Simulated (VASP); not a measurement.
# ZrCu (Pm-3m) in VASP: notebook

ZrCu is run at these levels: r2SCAN; tasks: single point, relaxation of volume and atoms at fixed shape.

All numbers are computed with VASP 6.6.1; they aren't measurements. Logs are shortened: lines on timing, memory, paths and dates and some standing lists are left out, and cuts for length are marked.

### 1 The cell of the first run

It takes space group Pm-3m (No. 221, cubic). The conventional cell has a = 3.256 Å, b = 3.256 Å, c = 3.256 Å, α = 90.00°, β = 90.00°, γ = 90.00°. Zr (site symmetry m-3m) has 8 Cu at 2.82 Å and 6 Zr at 3.26 Å within 3.7 Å. Cu (site symmetry m-3m) has 8 Zr at 2.82 Å and 6 Cu at 3.26 Å within 3.7 Å.

### 2 Single point, r2SCAN

POSCAR

```
ZrCu
1.0
    3.2556402191      0.0000000000      0.0000000000
    0.0000000000      3.2556402191      0.0000000000
    0.0000000000      0.0000000000      3.2556402191
Zr Cu
1 1
Direct
    0.5000000000      0.5000000000      0.5000000000
    0.0000000000      0.0000000000      0.0000000000
```

INCAR.step1

```
ALGO = Normal
EDIFF = 1E-4
ENCUT = 520
GGA = PE
ISMEAR = -1
LASPH = T
LCHARG = F
LREAL = F
LWAVE = T
NBANDS = 18
NELM = 80
PREC = Accurate
SIGMA = 0.1
```

INCAR.step2

```
ALGO = Normal
EDIFF = 1E-6
ENCUT = 520
ISIF = 2
ISMEAR = -1
ISTART = 1
LASPH = T
LCHARG = F
LMIXTAU = T
LREAL = F
LWAVE = F
METAGGA = R2SCAN
NBANDS = 18
NELM = 80
PREC = Accurate
SIGMA = 0.1
```

KPOINTS

```
k-points
0
Gamma
  13 13 13
```

Potentials or basis: VASP PAW PBE potentials, release 64 (Zr_sv, Cu).

Command:

```
> cat potpaw_PBE.64/Zr_sv/POTCAR potpaw_PBE.64/Cu/POTCAR > POTCAR
> cp INCAR.step1 INCAR
> mpirun -np 1 vasp_std > vasp.out
> cp INCAR.step2 INCAR
> mpirun -np 1 vasp_std > vasp.out
```

OUTCAR:

```text
EDIFF = 1E-6
   ENCUT = 520
   ISIF = 2
   ISMEAR = -1
   ISTART = 1
   LASPH = T
   LREAL = F
   METAGGA = R2SCAN
   NELM = 80
   PREC = Accurate

 ion  position               nearest neighbor table
   1  0.500  0.500  0.500-   2 2.82   2 2.82   2 2.82   2 2.82   2 2.82   2 2.82   2 2.82   2 2.82

   2  0.000  0.000  0.000-   1 2.82   1 2.82   1 2.82   1 2.82   1 2.82   1 2.82   1 2.82   1 2.82

  LATTYP: Found a simple cubic cell.
 ALAT       =     3.2556402191

  Lattice vectors:

 A1 = (   3.2556402191,   0.0000000000,   0.0000000000)
 A2 = (   0.0000000000,   3.2556402191,   0.0000000000)
 A3 = (   0.0000000000,   0.0000000000,   3.2556402191)

Analysis of symmetry for initial positions (statically):
=====================================================================
 Subroutine PRICEL returns:
 Original cell was already a primitive cell.

 Routine SETGRP: Setting up the symmetry group for a
 simple cubic supercell.

 Subroutine GETGRP returns: Found 48 space group operations
 (whereof 48 operations were pure point group operations)
 out of a pool of 48 trial point group operations.

The static configuration has the point symmetry O_h .

Analysis of symmetry for dynamics (positions and initial velocities):
=====================================================================
 Subroutine PRICEL returns:
 Original cell was already a primitive cell.

 Routine SETGRP: Setting up the symmetry group for a
 simple cubic supercell.

 Subroutine GETGRP returns: Found 48 space group operations
 (whereof 48 operations were pure point group operations)
 out of a pool of 48 trial point group operations.

The dynamic configuration has the point symmetry O_h .

 Subroutine INISYM returns: Found 48 space group operations
 (whereof 48 operations are pure point group operations),
 and found     1 'primitive' translations

----------------------------------------------------------------------------------------

                                     Primitive cell

  volume of cell :      34.5072

  direct lattice vectors                    reciprocal lattice vectors
     3.255640219  0.000000000  0.000000000     0.307159248  0.000000000  0.000000000
     0.000000000  3.255640219  0.000000000     0.000000000  0.307159248  0.000000000
     0.000000000  0.000000000  3.255640219     0.000000000  0.000000000  0.307159248

  length of vectors
     3.255640219  3.255640219  3.255640219     0.307159248  0.307159248  0.307159248

  position of ions in fractional coordinates (direct lattice)
     0.500000000  0.500000000  0.500000000
     0.000000000  0.000000000  0.000000000

  ion indices of the primitive-cell ions
   primitive index   ion index
                 1           1
                 2           2

----------------------------------------------------------------------------------------

 KPOINTS: k-points

Automatic generation of k-mesh.
 Grid dimensions read from file:
 generate k-points for:   13   13   13

 Generating k-lattice:

  Cartesian coordinates                     Fractional coordinates (reciprocal lattice)
     0.023627634  0.000000000  0.000000000     0.076923077  0.000000000  0.000000000
     0.000000000  0.023627634  0.000000000     0.000000000  0.076923077  0.000000000
     0.000000000  0.000000000  0.023627634     0.000000000  0.000000000  0.076923077

  Length of vectors
     0.023627634  0.023627634  0.023627634

  Shift w.r.t. Gamma in fractional coordinates (k-lattice)
     0.000000000  0.000000000  0.000000000

 Subroutine IBZKPT returns following result:
 ===========================================

 Found     84 irreducible k-points:

 Following reciprocal coordinates:
            Coordinates               Weight
  0.000000  0.000000  0.000000      1.000000
  0.076923  0.000000  0.000000      6.000000
  0.153846  0.000000  0.000000      6.000000
  0.230769  0.000000  0.000000      6.000000
  0.307692  0.000000  0.000000      6.000000
  0.384615  0.000000  0.000000      6.000000
[... 16 lines left out ...]
  0.307692  0.307692  0.000000     12.000000
  0.384615  0.307692  0.000000     24.000000
 [... further k-points ...]
   k-points           NKPTS =     84   k-points in BZ     NKDIM =     84   number of bands    NBANDS=     18
   number of dos      NEDOS =    301   number of ions     NIONS =      2
   total plane-waves  NPLWV =  13824
   dimension x,y,z NGX =    24 NGY =   24 NGZ =   24
   dimension x,y,z NGXF=    48 NGYF=   48 NGZF=   48
   ions per type =               1   1
   NGX,Y,Z   is equivalent  to a cutoff of  12.26, 12.26, 12.26 a.u.
   NGXF,Y,Z  is equivalent  to a cutoff of  24.51, 24.51, 24.51 a.u.
 SYSTEM =  unknown system
   PREC   = accura    normal or accurate (medium, high low for compatibility)
   ISTART =      1    job   : 0-new  1-cont  2-samecut
   ICHARG =      0    charge: 1-file 2-atom 10-const
   ISPIN  =      1    spin polarized calculation?
   LNONCOLLINEAR =      F non collinear calculations
   LSORBIT =      F    spin-orbit coupling
   LASPH  =      T    aspherical Exc in radial PAW
   ENCUT  =  520.0 eV  38.22 Ry    6.18 a.u.   6.05  6.05  6.05*2*pi/ulx,y,z
   NELM   =     80;   NELMIN=  2; NELMDL=  0     # of ELM steps
   EDIFF  = 0.1E-05   stopping-criterion for ELM
   LREAL  =      F    real-space projection
   EDIFFG = 0.1E-04   stopping-criterion for IOM
   NSW    =      0    number of steps for IOM
   IBRION =     -1    ionic relax: 0-MD 1-quasi-New 2-CG
   NFREE  =      0    steps in history (QN), initial steepest desc. (CG)
   ISIF   =      2    stress and relaxation
   ISYM   =      2    0-nonsym 1-usesym 2-fastsym
   POTIM  = 0.5000    time-step for ionic-motion
   TEBEG  =    0.0;   TEEND  =   0.0 temperature during run
   PSTRESS=    0.0 pullay stress
   NELECT =      23.0000    total number of electrons
   NUPDOWN=      -1.0000    fix difference up-down
   EMIN   =  10.00;   EMAX   =-10.00  energy-range for DOS
   EFERMI =   0.00;   METHOD = LEGACY
   ISMEAR =    -1;   SIGMA  =   0.10  broadening in eV -4-tet -1-fermi 0-gaus
   EFERMI_NEDOS =   21; number of points for ismear=-14 and -15
   IALGO  =     38    algorithm
   IMIX   =      4    mixing-type and parameters
     AMIX     =   0.40;   BMIX     =  1.00
     AMIX_MAG =   1.60;   BMIX_MAG =  1.00
  volume/ion in A,a.u.               =      17.25       116.43
  Fermi-wavevector in a.u.,A,eV,Ry     =   1.430038  2.702381 27.824049  2.045010
  Thomas-Fermi vector in A             =   2.549927
   LORBIT       =      0    0 simple, 1 ext, 2 COOP (PROOUT), +10 PAW based schemes
   METAGGA = R2SCAN    functional components
   LHFCALC =     F    Hartree Fock is set to
   AEXX    =    0.0000 exact exchange contribution
   IVDW    =     0    specifies the selected vdW correction
   LEPSILON=     F    determine dielectric tensor
   LRPA    =     F    only Hartree local field effects (RPA)
 non-spin polarized calculation
  energy-cutoff  :      520.00
  volume of cell :       34.51
 maximum number of plane-waves:       944
   NGX = 13   NGY = 13   NGZ = 13

 number of electron      22.9999974 magnetization

 Free energy of the ion-electron system (eV)
  ---------------------------------------------------
  ext. energy  EPLUGINS =         0.00000000
  ---------------------------------------------------
  free energy    TOTEN  =       -33.81195230 eV

  energy without entropy =      -33.72888143  energy(sigma->0) =      -33.77041687

 E-fermi :   8.6917     XC(G=0): -12.7100

 val. band max:        8.6735425149   @ k =   0.2308   0.2308   0.1538
 cond. band min:       8.6921262578   @ k =   0.2308   0.1538   0.1538
 fundamental gap:      0.0185837429
 Fermi energy:         8.6917097139

 k-point     1 :       0.0000    0.0000    0.0000
  band No.  band energies     occupation
      1     -41.8918      2.00000
      2     -19.0014      2.00000
      3     -19.0014      2.00000
      4     -19.0014      2.00000
      5       1.0745      2.00000
      6       4.3479      2.00000
[... 10 lines left out ...]
     17      15.9169      0.00000
     18      15.9169      0.00000

 k-point     2 :       0.0769    0.0000    0.0000
  band No.  band energies     occupation
      1     -41.8893      2.00000
      2     -19.0314      2.00000
      3     -18.9990      2.00000
      4     -18.9990      2.00000
      5       1.1894      2.00000
      6       4.3816      2.00000
[... 10 lines left out ...]
     17      16.3590      0.00000
     18      16.3590      0.00000

 k-point     3 :       0.1538    0.0000    0.0000
  band No.  band energies     occupation
      1     -41.8824      2.00000
      2     -19.1135      2.00000
      3     -18.9923      2.00000
      4     -18.9923      2.00000
      5       1.5246      2.00000
      6       4.4781      2.00000
[... 10 lines left out ...]
     17      17.3361      0.00000
     18      17.3361      0.00000

 k-point     4 :       0.2308    0.0000    0.0000
  band No.  band energies     occupation
      1     -41.8726      2.00000
      2     -19.2275      2.00000
      3     -18.9828      2.00000
      4     -18.9828      2.00000
      5       2.0543      2.00000
      6       4.6228      2.00000
[... 10 lines left out ...]
     17      18.5102      0.00000
     18      18.5102      0.00000

 k-point     5 :       0.3077    0.0000    0.0000
  band No.  band energies     occupation
      1     -41.8622      2.00000
      2     -19.3461      2.00000
      3     -18.9727      2.00000
      4     -18.9727      2.00000
      5       2.7388      2.00000
      6       4.7900      2.00000
[... 10 lines left out ...]
     17      19.7693      0.00000
     18      19.7693      0.00000

 k-point     6 :       0.3846    0.0000    0.0000
  band No.  band energies     occupation
      1     -41.8536      2.00000
      2     -19.4427      2.00000
      3     -18.9643      2.00000
      4     -18.9643      2.00000
      5       3.5165      2.00000
      6       4.9209      2.00000
[... 10 lines left out ...]
     17      19.5081      0.00000
     18      21.0734      0.00000

 k-point     7 :       0.4615    0.0000    0.0000
  band No.  band energies     occupation
      1     -41.8487      2.00000
      2     -19.4966      2.00000
      3     -18.9595      2.00000
      4     -18.9595      2.00000
      5       4.2379      2.00000
      6       4.8680      2.00000
[... 10 lines left out ...]
     17      19.2090      0.00000
     18      21.8148      0.00000

 k-point     8 :       0.0769    0.0769    0.0000
  band No.  band energies     occupation
      1     -41.8868      2.00000
      2     -19.0311      2.00000
      3     -19.0265      2.00000
      4     -18.9966      2.00000
      5       1.3026      2.00000
      6       4.4184      2.00000
[... 10 lines left out ...]
     17      16.1281      0.00000
     18      16.7381      0.00000
[... 229 lines left out ...]
     17      16.8234      0.00000
     18      20.0564      0.00000

 k-point    20 :       0.3077    0.2308    0.0000
  band No.  band energies     occupation
      1     -41.8437      2.00000
      2     -19.3169      2.00000
      3     -19.1865      2.00000
      4     -18.9529      2.00000
      5       3.3537      2.00000
      6       4.7551      2.00000
[... 10 lines left out ...]
     17      17.2854      0.00000
     18      20.5061      0.00000

 k-point    21 :       0.3846    0.2308    0.0000
  band No.  band energies     occupation
      1     -41.8353      2.00000
      2     -19.4101      2.00000
      3     -19.1753      2.00000
      4     -18.9442      2.00000
      5       3.8273      2.00000
      6       4.7438      2.00000
[... 10 lines left out ...]
     17      17.9922      0.00000
     18      19.9783      0.00000

 k-point    22 :       0.4615    0.2308    0.0000
  band No.  band energies     occupation
      1     -41.8305      2.00000
      2     -19.4622      2.00000
      3     -19.1688      2.00000
      4     -18.9393      2.00000
      5       4.1395      2.00000
      6       4.6950      2.00000
[... 10 lines left out ...]
     17      18.7362      0.00000
     18      19.5478      0.00000

 k-point    23 :       0.3077    0.3077    0.0000
  band No.  band energies     occupation
      1     -41.8337      2.00000
      2     -19.3088      2.00000
      3     -19.2913      2.00000
      4     -18.9422      2.00000
      5       3.6533      2.00000
      6       4.7011      2.00000
[... 10 lines left out ...]
     17      17.1943      0.00000
     18      20.0797      0.00000

 k-point    24 :       0.3846    0.3077    0.0000
  band No.  band energies     occupation
      1     -41.8254      2.00000
      2     -19.3924      2.00000
      3     -19.2862      2.00000
      4     -18.9333      2.00000
      5       3.8635      2.00000
      6       4.6345      2.00000
[... 10 lines left out ...]
     17      17.5793      0.00000
     18      19.5045      0.00000

 [... further k-points ...]
[... 5 lines left out ...]
  --------------------------------------------------------------------------------------
  -------------------------------------------------------------------------------------
  Total       -0.0548409     -0.0548409     -0.0548409      0.0000000      0.0000000      0.0000000
  in kB       -2.5462766     -2.5462766     -2.5462766      0.0000000      0.0000000      0.0000000
  external PRESSURE =      -2.5462766 kB  Pullay stress =       0.0000000 kB

 VOLUME and BASIS-vectors are now :
 -----------------------------------------------------------------------------
  energy-cutoff  :      520.00
  volume of cell :       34.51
      direct lattice vectors                 reciprocal lattice vectors
     3.255640219  0.000000000  0.000000000     0.307159248  0.000000000  0.000000000
     0.000000000  3.255640219  0.000000000     0.000000000  0.307159248  0.000000000
     0.000000000  0.000000000  3.255640219     0.000000000  0.000000000  0.307159248

 POSITION                                       TOTAL-FORCE (eV/Angst)
 -----------------------------------------------------------------------------------
      1.62782      1.62782      1.62782         0.000000      0.000000      0.000000
      0.00000      0.00000      0.00000         0.000000      0.000000      0.000000
 -----------------------------------------------------------------------------------
    total drift:                                0.000000      0.000000     -0.000000

  FREE ENERGIE OF THE ION-ELECTRON SYSTEM (eV)
  ---------------------------------------------------
  free  energy   TOTEN  =       -33.8119523023 eV

  energy  without entropy=      -33.7288814331  energy(sigma->0) =      -33.77041687
```

It took 1.9 min on 1 thread of Intel Xeon 8259CL, shared host; peak memory 0.18 GiB.

What came out:

```yaml
Free_energy: -33.8120 eV
Pressure: -0.3 GPa
Band_gap_on_the_k_mesh: zero (an odd number of electrons rules out a gap without spin polarisation)
```

Levels at points of the mesh, in eV from the Fermi level:
```
           k point  band 8  band 9  band 10  band 11  band 12  band 13  band 14  band 15  band 16  band 17
(0.00, 0.00, 0.00)   -3.15   -3.15    -3.15    -0.09    -0.09     4.24     4.24     4.24     7.23     7.23
```

Caveat: the PAW data sets were made with another functional, which shifts forces and pressure a little.

### 3 Relaxation of volume and atoms at fixed shape, r2SCAN

This run uses another cell than the first one, of 17.21 Å³/atom.

POSCAR

```
ZrCu
1.0
    3.2526640000      0.0000000000      0.0000000000
    0.0000000000      3.2526640000      0.0000000000
    0.0000000000      0.0000000000      3.2526640000
Zr Cu
1 1
Direct
    0.5000000000      0.5000000000      0.5000000000
    0.0000000000      0.0000000000      0.0000000000
```

INCAR.step1

```
SYSTEM = ZrCu
PREC     = Accurate       ! precision mode
ENCUT    = 600            ! plane-wave cutoff, eV
ISMEAR   = -1             ! smearing method
SIGMA    = 0.1            ! smearing width, eV
LREAL    = .FALSE.        ! projectors in reciprocal space
LASPH    = .TRUE.         ! aspherical terms in the spheres
NELM     = 100            ! most SCF steps
GGA      = PE             ! functional
ALGO     = Normal         ! electronic algorithm
EDIFF    = 1E-4           ! SCF threshold, eV
LWAVE    = .TRUE.         ! write WAVECAR
LCHARG   = .FALSE.        ! write CHGCAR
```

INCAR.step2

```
SYSTEM = ZrCu
PREC     = Accurate       ! precision mode
ENCUT    = 600            ! plane-wave cutoff, eV
EDIFF    = 1E-6           ! SCF threshold, eV
ISMEAR   = -1             ! smearing method
SIGMA    = 0.1            ! smearing width, eV
LREAL    = .FALSE.        ! projectors in reciprocal space
LASPH    = .TRUE.         ! aspherical terms in the spheres
NELM     = 100            ! most SCF steps
ALGO     = Normal         ! electronic algorithm
ISIF     = 8              ! what is computed and relaxed
LWAVE    = .FALSE.        ! write WAVECAR
LCHARG   = .FALSE.        ! write CHGCAR
METAGGA  = R2SCAN         ! meta-GGA
LMIXTAU  = .TRUE.       
IBRION   = 2              ! ionic algorithm
NSW      = 60             ! ionic steps
EDIFFG   = -0.02          ! ionic threshold
ISTART   = 1
```

KPOINTS

```
Automatic mesh
0
G
  13 13 13
  0 0 0
```

Potentials or basis: VASP PAW PBE potentials, release 64 (Zr_sv, Cu).

Command:

```
> cat potpaw_PBE.64/Zr_sv/POTCAR potpaw_PBE.64/Cu/POTCAR > POTCAR
> cp INCAR.step1 INCAR
> mpirun -np 1 vasp_std > vasp.out
> cp INCAR.step2 INCAR
> mpirun -np 1 vasp_std > vasp.out
```

It took 8.7 min on 1 thread of Intel Xeon 8259CL, shared host; peak memory 0.22 GiB.

Results (log left out):

| Item | Value |
| --- | --- |
| Free energy | -33.8106 eV |
| Relaxed volume | 17.27 Å³/atom |
| Relaxed cell | a = 3.257 Å, b = 3.257 Å, c = 3.257 Å, α = 90.00°, β = 90.00°, γ = 90.00° |
| Space group after relaxing (to 0.1 Å) | Pm-3m (No. 221) |
| Energy gained by relaxing | 0.1 meV/atom |
| Ionic steps | 3 |
| Pressure after relaxing | 0.0 GPa |
| Band gap on the k mesh | zero (an odd number of electrons rules out a gap without spin polarisation) |

The path:
| step | energy change (eV) | largest force (eV/Å) | pressure (GPa) | volume (Å³) |
| --- | --- | --- | --- | --- |
| 1 | 0.0000 | 0.0000 | 0.41 | 34.41 |
| 2 | -0.0001 | 0.0000 | -0.35 | 34.63 |
| 3 | -0.0002 | 0.0000 | 0.02 | 34.55 |

Final structure:
```
Zr Cu
1.0
     3.25685    0.00000    0.00000
     0.00000    3.25685    0.00000
     0.00000    0.00000    3.25685
Zr Cu
1 1
Cartesian
  1.6284 1.6284 1.6284
  0.0000 0.0000 0.0000
```

Levels at points of the mesh, in eV from the Fermi level:
```csv
k point,band 8,band 9,band 10,band 11,band 12,band 13,band 14,band 15
"(0.00, 0.00, 0.00)",-3.15,-3.15,-3.15,-0.09,-0.09,4.23,4.23,4.23
```

Caveat: the PAW data sets were made with another functional, which shifts forces and pressure a little.
